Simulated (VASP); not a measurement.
# Rb4Te2O5 (a cell with a defect) in VASP: further runs

Runs on Rb4Te2O5 (a cell with a defect). Level: PBE. Tasks: single point.

Program: VASP 6.6.1. These are calculated values, not measurements. Logs are shortened: lines on timing, memory, paths and dates and some standing lists are left out, and cuts for length are marked.

## Step 1: Starting point

The cell holds a defect, 11 atoms: a = 6.475 Å, b = 6.482 Å, c = 7.484 Å, α = 90.00°, β = 90.00°, γ = 119.96°.

## Step 2: Single point, PBE

INCAR reads:

```
SYSTEM = Rb4Te2O5
ALGO = Fast
EDIFF = 1E-6
ENCUT = 520
GGA = PE
ISIF = 2
ISMEAR = -1
LASPH = .True.
LCHARG = .False.
LREAL = .False.
LWAVE = .False.
NBANDS = 50
NELM = 100
PREC = Accurate
SIGMA = 0.05
```

KPOINTS reads:

```
k-points
0
Gamma
  3 3 2
  0 0 0
```

POSCAR reads:

```
Rb4Te2O5
1.0
    0.0000002900      6.4748610000      0.0000000000
    5.6155428600     -3.2374307500      0.0000000000
    0.0000000000      0.0000000000     -7.4840600000
Te Rb O
2 4 5
Direct
    0.3246859982      0.6561890805      0.6681997472
    0.6660207772      0.2949826665      0.3612809090
    0.6436289367      0.3104727106      0.8554183157
    0.3258867257      0.6645446395      0.1584332568
   -0.0089428296     -0.0099080354      0.5459782524
   -0.0146920907     -0.0468202278      0.0455210140
   -0.0806100520      0.6105805100      0.3602795809
    0.2029893922      0.8255043291      0.8058715457
    0.4011704132      0.2783128760      0.2430310553
    0.7765498762      0.1772407049      0.1787189039
    0.6123154683      0.7400505928      0.8023889440
```

Potentials or basis: VASP PAW PBE potentials, release 64 (Te, Rb_sv, O).

Launch:

```sh
$ cat potpaw_PBE.64/Te/POTCAR potpaw_PBE.64/Rb_sv/POTCAR potpaw_PBE.64/O/POTCAR > POTCAR
$ mpirun -np 1 vasp_std > vasp.out
```

OUTCAR:

```text
SYSTEM = Rb4Te2O5
   EDIFF = 1E-6
   ENCUT = 520
   GGA = PE
   ISIF = 2
   ISMEAR = -1
   LASPH = .True.
   LREAL = .False.
   NELM = 100
   PREC = Accurate

 ion  position               nearest neighbor table
   1  0.325  0.656  0.668-   8 1.94  11 1.94   4 3.67   4 3.82   5 3.85   5 3.85   5 3.85   3 3.93
                             3 3.98   3 4.07   6 4.55   6 4.66
   2  0.666  0.295  0.361-  10 1.87   7 1.88   9 1.88   3 3.70   3 3.79   5 3.79   4 3.86   4 4.01
                             5 4.04   5 4.14   4 4.26   6 4.39   6 4.40   6 4.49
   3  0.644  0.310  0.855-  10 2.84  11 2.92   8 3.03   9 3.26   8 3.51  11 3.62   2 3.70   2 3.79
                             6 3.88   1 3.93   6 3.96   1 3.98   1 4.07   6 4.17   4 4.28   5 4.33
   4  0.326  0.665  0.158-   9 2.85   7 2.90   8 3.08  11 3.14  10 3.15  10 3.38   6 3.63   1 3.67
                             6 3.80   9 3.81   1 3.82   2 3.86   2 4.01   6 4.08   2 4.26   3 4.28
   5  0.991  0.990  0.546-   7 2.66   8 2.88  11 2.89   9 3.28  10 3.56   6 3.75   6 3.75   2 3.79
                             1 3.85   1 3.85   1 3.85   2 4.04   2 4.14   3 4.33   3 4.40   3 4.46
   6  0.985  0.953  0.046-  10 2.63   8 2.66  11 2.78   9 2.87   7 3.12   4 3.63   5 3.75   5 3.75
                             4 3.80   3 3.88   3 3.96   4 4.08   3 4.17   2 4.39   2 4.40   2 4.49
   7  0.919  0.611  0.360-   2 1.88   5 2.66   4 2.90   6 3.12
   8  0.203  0.826  0.806-   1 1.94   6 2.66   5 2.88   3 3.03   4 3.08   3 3.51
   9  0.401  0.278  0.243-   2 1.88   4 2.85   6 2.87   3 3.26   5 3.28   4 3.81
  10  0.777  0.177  0.179-   2 1.87   6 2.63   3 2.84   4 3.15   4 3.38   5 3.56
  11  0.612  0.740  0.802-   1 1.94   6 2.78   5 2.89   3 2.92   4 3.14   3 3.62

  LATTYP: Found a base centered orthorhombic cell.
 ALAT       =     6.4748610000
 B/A-ratio  =     1.7345678942
 C/A-ratio  =     1.1558641954

  Lattice vectors:

 A1 = (  -5.6155428600,   3.2374307500,   0.0000000000)
 A2 = (   5.6155431500,   3.2374302500,   0.0000000000)
 A3 = (   0.0000000000,   0.0000000000,  -7.4840600000)

Analysis of symmetry for initial positions (statically):
=====================================================================
 Subroutine PRICEL returns:
 Original cell was already a primitive cell.

 Routine SETGRP: Setting up the symmetry group for a
 base centered orthorhombic supercell.

 Subroutine GETGRP returns: Found  1 space group operations
 (whereof  1 operations were pure point group operations)
 out of a pool of  8 trial point group operations.

The static configuration has the point symmetry C_1 .

Analysis of symmetry for dynamics (positions and initial velocities):
=====================================================================
 Subroutine PRICEL returns:
 Original cell was already a primitive cell.

 Routine SETGRP: Setting up the symmetry group for a
 base centered orthorhombic supercell.

 Subroutine GETGRP returns: Found  1 space group operations
 (whereof  1 operations were pure point group operations)
 out of a pool of  8 trial point group operations.

The dynamic configuration has the point symmetry C_1 .

 Subroutine INISYM returns: Found  1 space group operations
 (whereof  1 operations are pure point group operations),
 and found     1 'primitive' translations

----------------------------------------------------------------------------------------

                                     Primitive cell

  volume of cell :     272.1194

  direct lattice vectors                    reciprocal lattice vectors
     0.000000290  6.474861000  0.000000000     0.089038591  0.154443466  0.000000000
     5.615542860 -3.237430750  0.000000000     0.178077169 -0.000000008  0.000000000
     0.000000000  0.000000000 -7.484060000     0.000000000  0.000000000 -0.133617315

  length of vectors
     6.474861000  6.481919428  7.484060000     0.178271296  0.178077169  0.133617315

  position of ions in fractional coordinates (direct lattice)
     0.324685998  0.656189080  0.668199747
     0.666020777  0.294982666  0.361280909
     0.643628937  0.310472711  0.855418316
     0.325886726  0.664544640  0.158433257
     0.991057170  0.990091965  0.545978252
     0.985307909  0.953179772  0.045521014
     0.919389948  0.610580510  0.360279581
     0.202989392  0.825504329  0.805871546
     0.401170413  0.278312876  0.243031055
     0.776549876  0.177240705  0.178718904
[... 27 lines left out ...]
     0.029679530  0.051481155  0.000000000     0.333333333  0.000000000  0.000000000
     0.059359056 -0.000000003  0.000000000     0.000000000  0.333333333  0.000000000
     0.000000000  0.000000000 -0.066808657     0.000000000  0.000000000  0.500000000

  Length of vectors
     0.059423765  0.059359056  0.066808657

  Shift w.r.t. Gamma in fractional coordinates (k-lattice)
     0.000000000  0.000000000  0.000000000

 Subroutine IBZKPT returns following result:
 ===========================================

 Found     10 irreducible k-points:

 Following reciprocal coordinates:
            Coordinates               Weight
  0.000000  0.000000  0.000000      1.000000
  0.333333  0.000000  0.000000      2.000000
  0.333333 -0.333333  0.000000      2.000000
  0.000000  0.333333  0.000000      2.000000
  0.333333  0.333333  0.000000      2.000000
  0.000000  0.000000  0.500000      1.000000
  0.333333  0.000000  0.500000      2.000000
  0.333333 -0.333333  0.500000      2.000000
  0.000000  0.333333  0.500000      2.000000
  0.333333  0.333333  0.500000      2.000000
   k-points           NKPTS =     10   k-points in BZ     NKDIM =     10   number of bands    NBANDS=     50
   number of dos      NEDOS =    301   number of ions     NIONS =     11
   total plane-waves  NPLWV = 129024
   dimension x,y,z NGX =    48 NGY =   48 NGZ =   56
   dimension x,y,z NGXF=    96 NGYF=   96 NGZF=  112
   ions per type =               2   4   5
   NGX,Y,Z   is equivalent  to a cutoff of  12.32, 12.31, 12.44 a.u.
   NGXF,Y,Z  is equivalent  to a cutoff of  24.65, 24.62, 24.88 a.u.
 SYSTEM =  Rb4Te2O5
   PREC   = accura    normal or accurate (medium, high low for compatibility)
   ISTART =      0    job   : 0-new  1-cont  2-samecut
   ICHARG =      2    charge: 1-file 2-atom 10-const
   ISPIN  =      1    spin polarized calculation?
   LNONCOLLINEAR =      F non collinear calculations
   LSORBIT =      F    spin-orbit coupling
   LASPH  =      T    aspherical Exc in radial PAW
   ENCUT  =  520.0 eV  38.22 Ry    6.18 a.u.  12.04 12.05 13.92*2*pi/ulx,y,z
   NELM   =    100;   NELMIN=  2; NELMDL= -5     # of ELM steps
   EDIFF  = 0.1E-05   stopping-criterion for ELM
   LREAL  =      F    real-space projection
   EDIFFG = 0.1E-04   stopping-criterion for IOM
   NSW    =      0    number of steps for IOM
   IBRION =     -1    ionic relax: 0-MD 1-quasi-New 2-CG
   NFREE  =      0    steps in history (QN), initial steepest desc. (CG)
   ISIF   =      2    stress and relaxation
   ISYM   =      2    0-nonsym 1-usesym 2-fastsym
   POTIM  = 0.5000    time-step for ionic-motion
   TEBEG  =    0.0;   TEEND  =   0.0 temperature during run
   PSTRESS=    0.0 pullay stress
   NELECT =      78.0000    total number of electrons
   NUPDOWN=      -1.0000    fix difference up-down
   EMIN   =  10.00;   EMAX   =-10.00  energy-range for DOS
   EFERMI =   0.00;   METHOD = LEGACY
   ISMEAR =    -1;   SIGMA  =   0.05  broadening in eV -4-tet -1-fermi 0-gaus
   EFERMI_NEDOS =   21; number of points for ismear=-14 and -15
   IALGO  =     68    algorithm
   IMIX   =      4    mixing-type and parameters
     AMIX     =   0.40;   BMIX     =  1.00
     AMIX_MAG =   1.60;   BMIX_MAG =  1.00
  volume/ion in A,a.u.               =      24.74       166.94
  Fermi-wavevector in a.u.,A,eV,Ry     =   1.079410  2.039790 15.852509  1.165127
  Thomas-Fermi vector in A             =   2.215375
   LORBIT       =      0    0 simple, 1 ext, 2 COOP (PROOUT), +10 PAW based schemes
   GGA     = PE    functional components
   LHFCALC =     F    Hartree Fock is set to
   AEXX    =    0.0000 exact exchange contribution
   IVDW    =     0    specifies the selected vdW correction
   LEPSILON=     F    determine dielectric tensor
   LRPA    =     F    only Hartree local field effects (RPA)
 non-spin polarized calculation
 RMM-DIIS sequential band-by-band and
  energy-cutoff  :      520.00
  volume of cell :      272.12
 maximum number of plane-waves:      7370
   NGX = 25   NGY = 25   NGZ = 27

 number of electron      77.9999992 magnetization

 Free energy of the ion-electron system (eV)
  ---------------------------------------------------
  ext. energy  EPLUGINS =         0.00000000
  ---------------------------------------------------
  free energy    TOTEN  =       -49.48506411 eV

  energy without entropy =      -49.48506408  energy(sigma->0) =      -49.48506410

 E-fermi :   3.1075     XC(G=0):  -8.2470

 val. band max:        2.2067253730   @ k =   0.0000   0.3333   0.0000
 cond. band min:       3.9612878085   @ k =   0.3333  -0.3333   0.0000
 fundamental gap:      1.7545624355
 Fermi energy:         3.1074824675

 k-point     1 :       0.0000    0.0000    0.0000
  band No.  band energies     occupation
      1     -24.6670      2.00000
      2     -24.4139      2.00000
      3     -24.3774      2.00000
      4     -24.2227      2.00000
      5     -17.4262      2.00000
      6     -16.1288      2.00000
[... 519 lines left out ...]
     49       7.6520      0.00000
     50       7.9753      0.00000

------------------------ aborting loop because EDIFF is reached ----------------------------------------

  FORCE on cell =-STRESS in cart. coord.  units (eV):
  Direction    XX          YY          ZZ          XY          YZ          ZX
  --------------------------------------------------------------------------------------
  -------------------------------------------------------------------------------------
  Total        1.6648008      3.3112339      2.5352210     -1.6612239      0.4749723     -1.9587740
  in kB        9.8019704     19.4957959     14.9268079     -9.7809104      2.7965296    -11.5328185
  external PRESSURE =      14.7415247 kB  Pullay stress =       0.0000000 kB

 VOLUME and BASIS-vectors are now :
 -----------------------------------------------------------------------------
  energy-cutoff  :      520.00
  volume of cell :      272.12
      direct lattice vectors                 reciprocal lattice vectors
     0.000000290  6.474861000  0.000000000     0.089038591  0.154443466  0.000000000
     5.615542860 -3.237430750  0.000000000     0.178077169 -0.000000008  0.000000000
     0.000000000  0.000000000 -7.484060000     0.000000000  0.000000000 -0.133617315

 POSITION                                       TOTAL-FORCE (eV/Angst)
 -----------------------------------------------------------------------------------
      3.68486     -0.02207     -5.00085         0.048091      0.035703      0.129982
      1.65649      3.35741     -2.70385        -0.241308      0.064632     -0.237644
      1.74347      3.16227     -6.40200        -0.001091      0.009759     -0.093045
      3.73178     -0.04135     -1.18572        -0.069402      0.038771      0.050347
      5.55990      3.21160     -4.08613         0.025348     -0.008098     -0.051985
      5.35262      3.29388     -0.34068        -0.092559      0.059469     -0.068786
      3.42874      3.97621     -2.69635         0.292148     -0.284236      0.357148
      4.63566     -1.35819     -6.03119         0.041664      0.060353     -0.022876
      1.56288      1.69650     -1.81886         0.256297     -0.101048      0.063719
      0.99530      4.45425     -1.33754        -0.200594      0.066832     -0.024348
      4.15579      1.56879     -6.00513        -0.058595      0.057863     -0.102512
 -----------------------------------------------------------------------------------
    total drift:                               -0.002456      0.000666     -0.003499

  FREE ENERGIE OF THE ION-ELECTRON SYSTEM (eV)
  ---------------------------------------------------
  free  energy   TOTEN  =       -49.4850641144 eV

  energy  without entropy=      -49.4850640838  energy(sigma->0) =      -49.48506410
```

Run time: 8.2 min. Hardware: 1 thread of Intel Xeon Platinum 8375C at 2.90GHz (Ice Lake), shared host; peak memory 0.38 GiB.

What came out:

```
Free energy            : -49.4851 eV
Pressure               : 1.5 GPa
Largest force          : 0.542 eV/Å
Band gap on the k mesh : 1.75 eV, indirect (least direct gap 1.80 eV)
```

Forces in eV/Å, atoms in the order of the input:
```
Te   0.048  0.036  0.130
Te  -0.241  0.065 -0.238
Rb  -0.001  0.010 -0.093
Rb  -0.069  0.039  0.050
Rb   0.025 -0.008 -0.052
Rb  -0.093  0.059 -0.069
O    0.292 -0.284  0.357
O    0.042  0.060 -0.023
O    0.256 -0.101  0.064
O   -0.201  0.067 -0.024
O   -0.059  0.058 -0.103
```

Stress tensor (GPa, compression positive):
```
 0.98 -0.98 -1.15
-0.98  1.95  0.28
-1.15  0.28  1.49
```

Levels at points of the mesh, in eV from the valence-band top:
```tsv
k point	band 35	band 36	band 37	band 38	band 39	band 40	band 41	band 42	band 43	band 44
(0.00, 0.00, 0.00)	-2.22	-2.17	-2.04	-1.86	-0.09	2.06	2.27	2.91	3.10	3.17
(0.00, 0.00, 0.50)	-2.19	-2.13	-1.98	-1.86	-0.08	1.90	2.11	2.71	2.95	3.82
```

Caveat: spin-orbit coupling is left out, which moves the levels of the heavy elements.

[end of part 1 of 2]
